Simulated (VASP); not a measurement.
# ZrPbO3 (Pnma) in VASP: further runs

ZrPbO3 is run at these levels: PBEsol; tasks: single point.

Program: VASP 6.6.1. These are calculated values, not measurements. Logs are shortened: lines on timing, memory, paths and dates and some standing lists are left out, and cuts for length are marked.

## 1. The cell of the first run

The structure is orthorhombic, space group Pnma (No. 62). The conventional cell has a = 5.828 Å, b = 8.221 Å, c = 5.810 Å, α = 90.00°, β = 90.00°, γ = 90.00°. Zr (site symmetry -1) has 6 O at 2.10 Å within 2.8 Å. Pb (site symmetry m) has 12 O at 2.53 to 3.41 Å and 8 Zr at 3.47 to 3.66 Å within 3.7 Å. Within 2.8 Å of O (site symmetry m) lie 2 Zr at 2.10 Å and 2 Pb at 2.53 to 2.77 Å. O (site symmetry 1) has 2 Zr at 2.10 Å and 3 Pb at 2.53 to 2.92 Å and 8 O at 2.94 to 3.00 Å within 3.0 Å.

## 2. Single point, PBEsol

INCAR

```
SYSTEM = ZrPbO3
PREC = Accurate ; ENCUT = 520
EDIFF = 1E-7 ; ISMEAR = 0
SIGMA = 0.02 ; LREAL = Auto
LASPH = .True. ; NELM = 80
ALGO = Normal ; ISIF = 2
LWAVE = .False. ; LCHARG = .False.
GGA = PS ; NBANDS = 104
```

KPOINTS

```
Automatic mesh
0
Gamma
  4 4 4
  0 0 0
```

POSCAR

```
ZrPbO3
1.0
    5.8281826919      0.0000000000      0.0000000000
    0.0000000000      8.2205574727      0.0000000000
    0.0000000000      0.0000000000      5.8103004152
Zr Pb O
4 4 12
Direct
    0.0000000000      0.0000000000      0.0000000000
    0.0000000000      0.5000000000      0.0000000000
    0.5000000000      0.0000000000      0.5000000000
    0.5000000000      0.5000000000      0.5000000000
    0.5201499956      0.2500000000      0.0063625529
    0.0201499956      0.2500000000      0.4936374471
    0.9798500044      0.7500000000      0.5063625529
    0.4798500044      0.7500000000      0.9936374471
    0.0115088430      0.7500000000      0.0716077444
    0.2846925944      0.0377101080      0.2149278650
    0.2846925944      0.4622898920      0.2149278650
    0.7846925944      0.0377101080      0.2850721350
    0.7846925944      0.4622898920      0.2850721350
    0.5115088430      0.7500000000      0.4283922556
    0.4884911570      0.2500000000      0.5716077444
    0.2153074056      0.5377101080      0.7149278650
    0.2153074056      0.9622898920      0.7149278650
    0.7153074056      0.5377101080      0.7850721350
    0.7153074056      0.9622898920      0.7850721350
    0.9884911570      0.2500000000      0.9283922556
```

Potentials or basis: VASP PAW PBE potentials, release 64 (Zr_sv, Pb_d, O).

On the command line:

```
$ cat potpaw_PBE.64/Zr_sv/POTCAR potpaw_PBE.64/Pb_d/POTCAR potpaw_PBE.64/O/POTCAR > POTCAR
$ mpirun -np 1 vasp_std > vasp.out
```

OUTCAR:

```text
SYSTEM = ZrPbO3
   PREC = Accurate
   ENCUT = 520
   EDIFF = 1E-7
   ISMEAR = 0
   LREAL = Auto
   LASPH = .True.
   NELM = 80
   ISIF = 2
   GGA = PS

 ion  position               nearest neighbor table
   1  0.000  0.000  0.000-   9 2.10  20 2.10  19 2.10  10 2.10  12 2.10  17 2.10   5 3.47   8 3.47
                             7 3.53   6 3.53   7 3.59   6 3.59   5 3.66   8 3.66
   2  0.000  0.500  0.000-   9 2.10  20 2.10  18 2.10  11 2.10  13 2.10  16 2.10   5 3.47   8 3.47
                             7 3.53   6 3.53   7 3.59   6 3.59   5 3.66   8 3.66
   3  0.500  0.000  0.500-  14 2.10  15 2.10  12 2.10  17 2.10  10 2.10  19 2.10   6 3.47   7 3.47
                             5 3.53   8 3.53   5 3.59   8 3.59   6 3.66   7 3.66
   4  0.500  0.500  0.500-  14 2.10  15 2.10  13 2.10  16 2.10  11 2.10  18 2.10   6 3.47   7 3.47
                             5 3.53   8 3.53   5 3.59   8 3.59   6 3.66   7 3.66
   5  0.520  0.250  0.006-  10 2.53  11 2.53  15 2.53  20 2.77  12 2.84  13 2.84  19 2.92  18 2.92
                             1 3.47   2 3.47   3 3.53   4 3.53   3 3.59   4 3.59   1 3.66   2 3.66
   6  0.020  0.250  0.494-  12 2.53  13 2.53  20 2.53  15 2.77  10 2.84  11 2.84  17 2.92  16 2.92
                             3 3.47   4 3.47   1 3.53   2 3.53   1 3.59   2 3.59   3 3.66   4 3.66
   7  0.980  0.750  0.506-  16 2.53  17 2.53   9 2.53  14 2.77  18 2.84  19 2.84  13 2.92  12 2.92
                             3 3.47   4 3.47   1 3.53   2 3.53   1 3.59   2 3.59   3 3.66   4 3.66
   8  0.480  0.750  0.994-  18 2.53  19 2.53  14 2.53   9 2.77  16 2.84  17 2.84  11 2.92  10 2.92
                             1 3.47   2 3.47   3 3.53   4 3.53   3 3.59   4 3.59   1 3.66   2 3.66
   9  0.012  0.750  0.072-   1 2.10   2 2.10   7 2.53   8 2.77
  10  0.285  0.038  0.215-   1 2.10   3 2.10   5 2.53   6 2.84   8 2.92
  11  0.285  0.462  0.215-   2 2.10   4 2.10   5 2.53   6 2.84   8 2.92
  12  0.785  0.038  0.285-   3 2.10   1 2.10   6 2.53   5 2.84   7 2.92
  13  0.785  0.462  0.285-   4 2.10   2 2.10   6 2.53   5 2.84   7 2.92
  14  0.512  0.750  0.428-   3 2.10   4 2.10   8 2.53   7 2.77
  15  0.488  0.250  0.572-   3 2.10   4 2.10   5 2.53   6 2.77
  16  0.215  0.538  0.715-   4 2.10   2 2.10   7 2.53   8 2.84   6 2.92
  17  0.215  0.962  0.715-   3 2.10   1 2.10   7 2.53   8 2.84   6 2.92
  18  0.715  0.538  0.785-   2 2.10   4 2.10   8 2.53   7 2.84   5 2.92
  19  0.715  0.962  0.785-   1 2.10   3 2.10   8 2.53   7 2.84   5 2.92
  20  0.988  0.250  0.928-   1 2.10   2 2.10   6 2.53   5 2.77

  LATTYP: Found a simple orthorhombic cell.
 ALAT       =     5.8103004152
 B/A-ratio  =     1.0030776854
 C/A-ratio  =     1.4148248602

  Lattice vectors:

 A1 = (   0.0000000000,   0.0000000000,   5.8103004152)
 A2 = (   5.8281826919,   0.0000000000,   0.0000000000)
 A3 = (   0.0000000000,   8.2205574727,   0.0000000000)

Analysis of symmetry for initial positions (statically):
=====================================================================
 Subroutine PRICEL returns:
 Original cell was already a primitive cell.

 Routine SETGRP: Setting up the symmetry group for a
 simple orthorhombic supercell.

 Subroutine GETGRP returns: Found  8 space group operations
 (whereof  2 operations were pure point group operations)
 out of a pool of  8 trial point group operations.

The static configuration has the point symmetry S_2 .
 The point group associated with its full space group is D_2h.

Analysis of symmetry for dynamics (positions and initial velocities):
=====================================================================
 Subroutine PRICEL returns:
 Original cell was already a primitive cell.

 Routine SETGRP: Setting up the symmetry group for a
 simple orthorhombic supercell.

 Subroutine GETGRP returns: Found  8 space group operations
 (whereof  2 operations were pure point group operations)
 out of a pool of  8 trial point group operations.

The dynamic configuration has the point symmetry S_2 .
 The point group associated with its full space group is D_2h.

 Subroutine INISYM returns: Found  8 space group operations
 (whereof  2 operations are pure point group operations),
 and found     1 'primitive' translations

----------------------------------------------------------------------------------------

                                     Primitive cell

  volume of cell :     278.3768

  direct lattice vectors                    reciprocal lattice vectors
     5.828182692  0.000000000  0.000000000     0.171580071  0.000000000  0.000000000
     0.000000000  8.220557473  0.000000000     0.000000000  0.121646251  0.000000000
     0.000000000  0.000000000  5.810300415     0.000000000  0.000000000  0.172108140

  length of vectors
     5.828182692  8.220557473  5.810300415     0.171580071  0.121646251  0.172108140
[... 59 lines left out ...]
     0.000000000  0.000000000  0.043027035     0.000000000  0.000000000  0.250000000

  Length of vectors
     0.042895018  0.030411563  0.043027035

  Shift w.r.t. Gamma in fractional coordinates (k-lattice)
     0.000000000  0.000000000  0.000000000

 Subroutine IBZKPT returns following result:
 ===========================================

 Found     27 irreducible k-points:

 Following reciprocal coordinates:
            Coordinates               Weight
  0.000000  0.000000  0.000000      1.000000
  0.250000  0.000000  0.000000      2.000000
  0.500000  0.000000  0.000000      1.000000
  0.000000  0.250000  0.000000      2.000000
  0.250000  0.250000  0.000000      4.000000
  0.500000  0.250000  0.000000      2.000000
[... 16 lines left out ...]
  0.250000  0.250000  0.500000      4.000000
  0.500000  0.250000  0.500000      2.000000
 [... further k-points ...]
   k-points           NKPTS =     27   k-points in BZ     NKDIM =     27   number of bands    NBANDS=    104
   number of dos      NEDOS =    301   number of ions     NIONS =     20
   total plane-waves  NPLWV = 147456
   dimension x,y,z NGX =    48 NGY =   64 NGZ =   48
   dimension x,y,z NGXF=    96 NGYF=  128 NGZF=   96
   ions per type =               4   4  12
   NGX,Y,Z   is equivalent  to a cutoff of  13.69, 12.94, 13.73 a.u.
   NGXF,Y,Z  is equivalent  to a cutoff of  27.38, 25.89, 27.47 a.u.
 SYSTEM =  ZrPbO3
   PREC   = accura    normal or accurate (medium, high low for compatibility)
   ISTART =      0    job   : 0-new  1-cont  2-samecut
   ICHARG =      2    charge: 1-file 2-atom 10-const
   ISPIN  =      1    spin polarized calculation?
   LNONCOLLINEAR =      F non collinear calculations
   LSORBIT =      F    spin-orbit coupling
   LASPH  =      T    aspherical Exc in radial PAW
   ENCUT  =  520.0 eV  38.22 Ry    6.18 a.u.  10.84 15.28 10.80*2*pi/ulx,y,z
   NELM   =     80;   NELMIN=  2; NELMDL= -5     # of ELM steps
   EDIFF  = 0.1E-06   stopping-criterion for ELM
   LREAL  =      T    real-space projection
   EDIFFG = 0.1E-05   stopping-criterion for IOM
   NSW    =      0    number of steps for IOM
   IBRION =     -1    ionic relax: 0-MD 1-quasi-New 2-CG
   NFREE  =      0    steps in history (QN), initial steepest desc. (CG)
   ISIF   =      2    stress and relaxation
   ISYM   =      2    0-nonsym 1-usesym 2-fastsym
   POTIM  = 0.5000    time-step for ionic-motion
   TEBEG  =    0.0;   TEEND  =   0.0 temperature during run
   PSTRESS=    0.0 pullay stress
   NELECT =     176.0000    total number of electrons
   NUPDOWN=      -1.0000    fix difference up-down
   EMIN   =  10.00;   EMAX   =-10.00  energy-range for DOS
   EFERMI =   0.00;   METHOD = LEGACY
   ISMEAR =     0;   SIGMA  =   0.02  broadening in eV -4-tet -1-fermi 0-gaus
   EFERMI_NEDOS =   21; number of points for ismear=-14 and -15
   IALGO  =     38    algorithm
   IMIX   =      4    mixing-type and parameters
     AMIX     =   0.40;   BMIX     =  1.00
     AMIX_MAG =   1.60;   BMIX_MAG =  1.00
  volume/ion in A,a.u.               =      13.92        93.93
  Fermi-wavevector in a.u.,A,eV,Ry     =   1.405081  2.655218 26.861340  1.974253
  Thomas-Fermi vector in A             =   2.527578
   LORBIT       =      0    0 simple, 1 ext, 2 COOP (PROOUT), +10 PAW based schemes
   GGA     = PS    functional components
   LHFCALC =     F    Hartree Fock is set to
   AEXX    =    0.0000 exact exchange contribution
   IVDW    =     0    specifies the selected vdW correction
   LEPSILON=     F    determine dielectric tensor
   LRPA    =     F    only Hartree local field effects (RPA)
 non-spin polarized calculation
 Gauss-broadening in eV      SIGMA  =   0.02
  energy-cutoff  :      520.00
  volume of cell :      278.38
 maximum number of plane-waves:      7536
 NGX is ok and might be reduce to    48
   NGX = 21   NGY = 31   NGZ = 21

 number of electron     176.0000023 magnetization

 Free energy of the ion-electron system (eV)
  ---------------------------------------------------
  ext. energy  EPLUGINS =         0.00000000
  ---------------------------------------------------
  free energy    TOTEN  =      -165.37019183 eV

  energy without entropy =     -165.37019183  energy(sigma->0) =     -165.37019183

 E-fermi :   6.2312     XC(G=0): -11.3851

 val. band max:        6.0316137284   @ k =   0.0000   0.0000   0.0000
 cond. band min:       8.6378425752   @ k =   0.0000   0.0000   0.0000
 fundamental gap:      2.6062288468
 Fermi energy:         6.2311787526

 k-point     1 :       0.0000    0.0000    0.0000
  band No.  band energies     occupation
      1     -41.5485      2.00000
      2     -41.5443      2.00000
      3     -41.5404      2.00000
      4     -41.5362      2.00000
      5     -19.9978      2.00000
      6     -19.9902      2.00000
[... 2461 lines left out ...]
     99      10.6324      0.00000
    100      10.6324      0.00000

 [... further k-points ...]

 [bands above 100 left out]

------------------------ aborting loop because EDIFF is reached ----------------------------------------

  FORCE on cell =-STRESS in cart. coord.  units (eV):
  Direction    XX          YY          ZZ          XY          YZ          ZX
  --------------------------------------------------------------------------------------
  -------------------------------------------------------------------------------------
  Total        0.3363832      0.3319621      0.3896979      0.0000000      0.0000000      0.0000000
  in kB        1.9360290      1.9105835      2.2428778      0.0000000      0.0000000      0.0000000
  external PRESSURE =       2.0298301 kB  Pullay stress =       0.0000000 kB

 VOLUME and BASIS-vectors are now :
 -----------------------------------------------------------------------------
  energy-cutoff  :      520.00
  volume of cell :      278.38
      direct lattice vectors                 reciprocal lattice vectors
     5.828182692  0.000000000  0.000000000     0.171580071  0.000000000  0.000000000
     0.000000000  8.220557473  0.000000000     0.000000000  0.121646251  0.000000000
     0.000000000  0.000000000  5.810300415     0.000000000  0.000000000  0.172108140

 POSITION                                       TOTAL-FORCE (eV/Angst)
 -----------------------------------------------------------------------------------
      0.00000      0.00000      0.00000         0.000000      0.000000      0.000000
      0.00000      4.11028      0.00000         0.000000      0.000000      0.000000
      2.91409      0.00000      2.90515         0.000000      0.000000      0.000000
      2.91409      4.11028      2.90515         0.000000      0.000000      0.000000
      3.03153      2.05514      0.03697         0.002763      0.000000      0.003229
      0.11744      2.05514      2.86818         0.002763      0.000000     -0.003229
[... 12 lines left out ...]
      4.16894      7.91056      4.56150        -0.001253     -0.004999      0.003006
      5.76111      2.05514      5.39424        -0.002794      0.000000     -0.007669
 -----------------------------------------------------------------------------------
    total drift:                               -0.000000      0.000000     -0.000000

  FREE ENERGIE OF THE ION-ELECTRON SYSTEM (eV)
  ---------------------------------------------------
  free  energy   TOTEN  =      -165.3701918327 eV

  energy  without entropy=     -165.3701918327  energy(sigma->0) =     -165.37019183
```

It took 33 min on 1 thread of Oxide Virtual Turin-like, shared host; peak memory 0.66 GiB.

What came out:

```yaml
Free_energy: -165.3702 eV
Pressure: 0.2 GPa
Largest_force: 0.008 eV/Å
Band_gap_on_the_k_mesh: 2.61 eV
```

Forces in eV/Å, atoms in the order of the input:
```
Zr   0.000  0.000  0.000
Zr   0.000  0.000  0.000
Zr   0.000  0.000  0.000
Zr   0.000  0.000  0.000
Pb   0.003  0.000  0.003
Pb   0.003  0.000 -0.003
Pb  -0.003  0.000  0.003
Pb  -0.003  0.000 -0.003
O    0.003  0.000  0.008
O    0.001  0.005 -0.003
O    0.001 -0.005 -0.003
O    0.001  0.005  0.003
O    0.001 -0.005  0.003
O    0.003  0.000 -0.008
O   -0.003  0.000  0.008
O   -0.001  0.005 -0.003
O   -0.001 -0.005 -0.003
O   -0.001  0.005  0.003
O   -0.001 -0.005  0.003
O   -0.003  0.000 -0.008
```

Caveat: the PAW data sets were made with another functional, which shifts forces and pressure a little; spin-orbit coupling is left out, which moves the levels of the heavy elements.

## 3. Single point, PBEsol (13.50 Å³/atom)

This run uses another cell than the first one, of 13.50 Å³/atom.

INCAR

```
SYSTEM = ZrPbO3
ALGO = Normal ; EDIFF = 1E-6
ENCUT = 520 ; GGA = PS
ISIF = 2 ; ISMEAR = 0
LASPH = .TRUE. ; LCHARG = .TRUE.
LELF = .TRUE. ; LREAL = Auto
LVHAR = .TRUE. ; LWAVE = .FALSE.
NBANDS = 104 ; NELM = 100
PREC = Accurate ; SIGMA = 0.02
```

KPOINTS

```
k-points
0
G
  4 4 4
  0 0 0
```

POSCAR

```
ZrPbO3
1.0
    5.7609621543      0.0000000000      0.0000000000
    0.0000000000      8.1371845104      0.0000000000
    0.0000000000      0.0000000000      5.7601734736
Zr Pb O
4 4 12
Direct
    0.0000000000      0.0000000000      0.0000000000
    0.0000000000      0.5000000000      0.0000000000
    0.5000000000      0.0000000000      0.5000000000
    0.5000000000      0.5000000000      0.5000000000
    0.5213818631      0.2500000000      0.0059613358
    0.0213818631      0.2500000000      0.4940386642
    0.9786181369      0.7500000000      0.5059613358
    0.4786181369      0.7500000000      0.9940386642
    0.0106845668      0.7500000000      0.0740533985
    0.2861193194      0.0388032545      0.2136800620
    0.2861193194      0.4611967455      0.2136800620
    0.7861193194      0.0388032545      0.2863199380
    0.7861193194      0.4611967455      0.2863199380
    0.5106845668      0.7500000000      0.4259466015
    0.4893154332      0.2500000000      0.5740533985
    0.2138806806      0.5388032545      0.7136800620
    0.2138806806      0.9611967455      0.7136800620
    0.7138806806      0.5388032545      0.7863199380
    0.7138806806      0.9611967455      0.7863199380
    0.9893154332      0.2500000000      0.9259466015
```

Potentials or basis: VASP PAW PBE potentials, release 64 (Zr_sv, Pb_d, O).

On the command line:

```
$ cat potpaw_PBE.64/Zr_sv/POTCAR potpaw_PBE.64/Pb_d/POTCAR potpaw_PBE.64/O/POTCAR > POTCAR
$ mpirun -np 1 vasp_std > vasp.out
```

Wall time 31 min (1 thread of Oxide Virtual Turin-like, shared host); peak memory 0.63 GiB.

It converged, with:

```yaml
Free_energy: -165.2111 eV
Pressure: 5.7 GPa
Largest_force: 0.014 eV/Å
Band_gap_on_the_k_mesh: 2.58 eV
```

Forces on the atoms (eV/Å):
```
Zr   0.000  0.000  0.000
Zr   0.000  0.000  0.000
Zr   0.000  0.000  0.000
Zr   0.000  0.000  0.000
Pb  -0.006  0.000 -0.002
Pb  -0.006  0.000  0.002
Pb   0.006  0.000 -0.002
Pb   0.006  0.000  0.002
O    0.002  0.000  0.012
O    0.007  0.006 -0.010
O    0.007 -0.006 -0.010
O    0.007  0.006  0.010
O    0.007 -0.006  0.010
O    0.002  0.000 -0.012
O   -0.002  0.000  0.012
O   -0.007  0.006 -0.010
O   -0.007 -0.006 -0.010
O   -0.007  0.006  0.010
O   -0.007 -0.006  0.010
O   -0.002  0.000 -0.012
```

Levels at points of the mesh, in eV from the valence-band top:
```tsv
k point	band 86	band 87	band 88	band 89	band 90	band 91
(0.00, 0.00, 0.00)	-0.82	-0.76	0.00	2.58	3.12	3.13
(0.50, 0.00, 0.00)	-0.88	-0.21	-0.21	3.73	3.73	3.77
(0.00, 0.50, 0.00)	-0.98	-0.58	-0.58	3.10	3.10	3.93
(0.50, 0.50, 0.00)	-0.74	-0.74	-0.74	3.18	3.18	3.18
(0.00, 0.00, 0.50)	-1.04	-0.50	-0.50	3.86	3.86	3.94
(0.50, 0.00, 0.50)	-1.15	-0.01	-0.01	2.91	2.91	3.12
(0.00, 0.50, 0.50)	-0.95	-0.91	-0.91	3.20	3.20	3.30
(0.50, 0.50, 0.50)	-0.59	-0.59	-0.59	3.48	3.48	3.48
```

Caveat: the cell stands under pressure; the PAW data sets were made with another functional, which shifts forces and pressure a little; spin-orbit coupling is left out, which moves the levels of the heavy elements. A k mesh can miss the band edges.
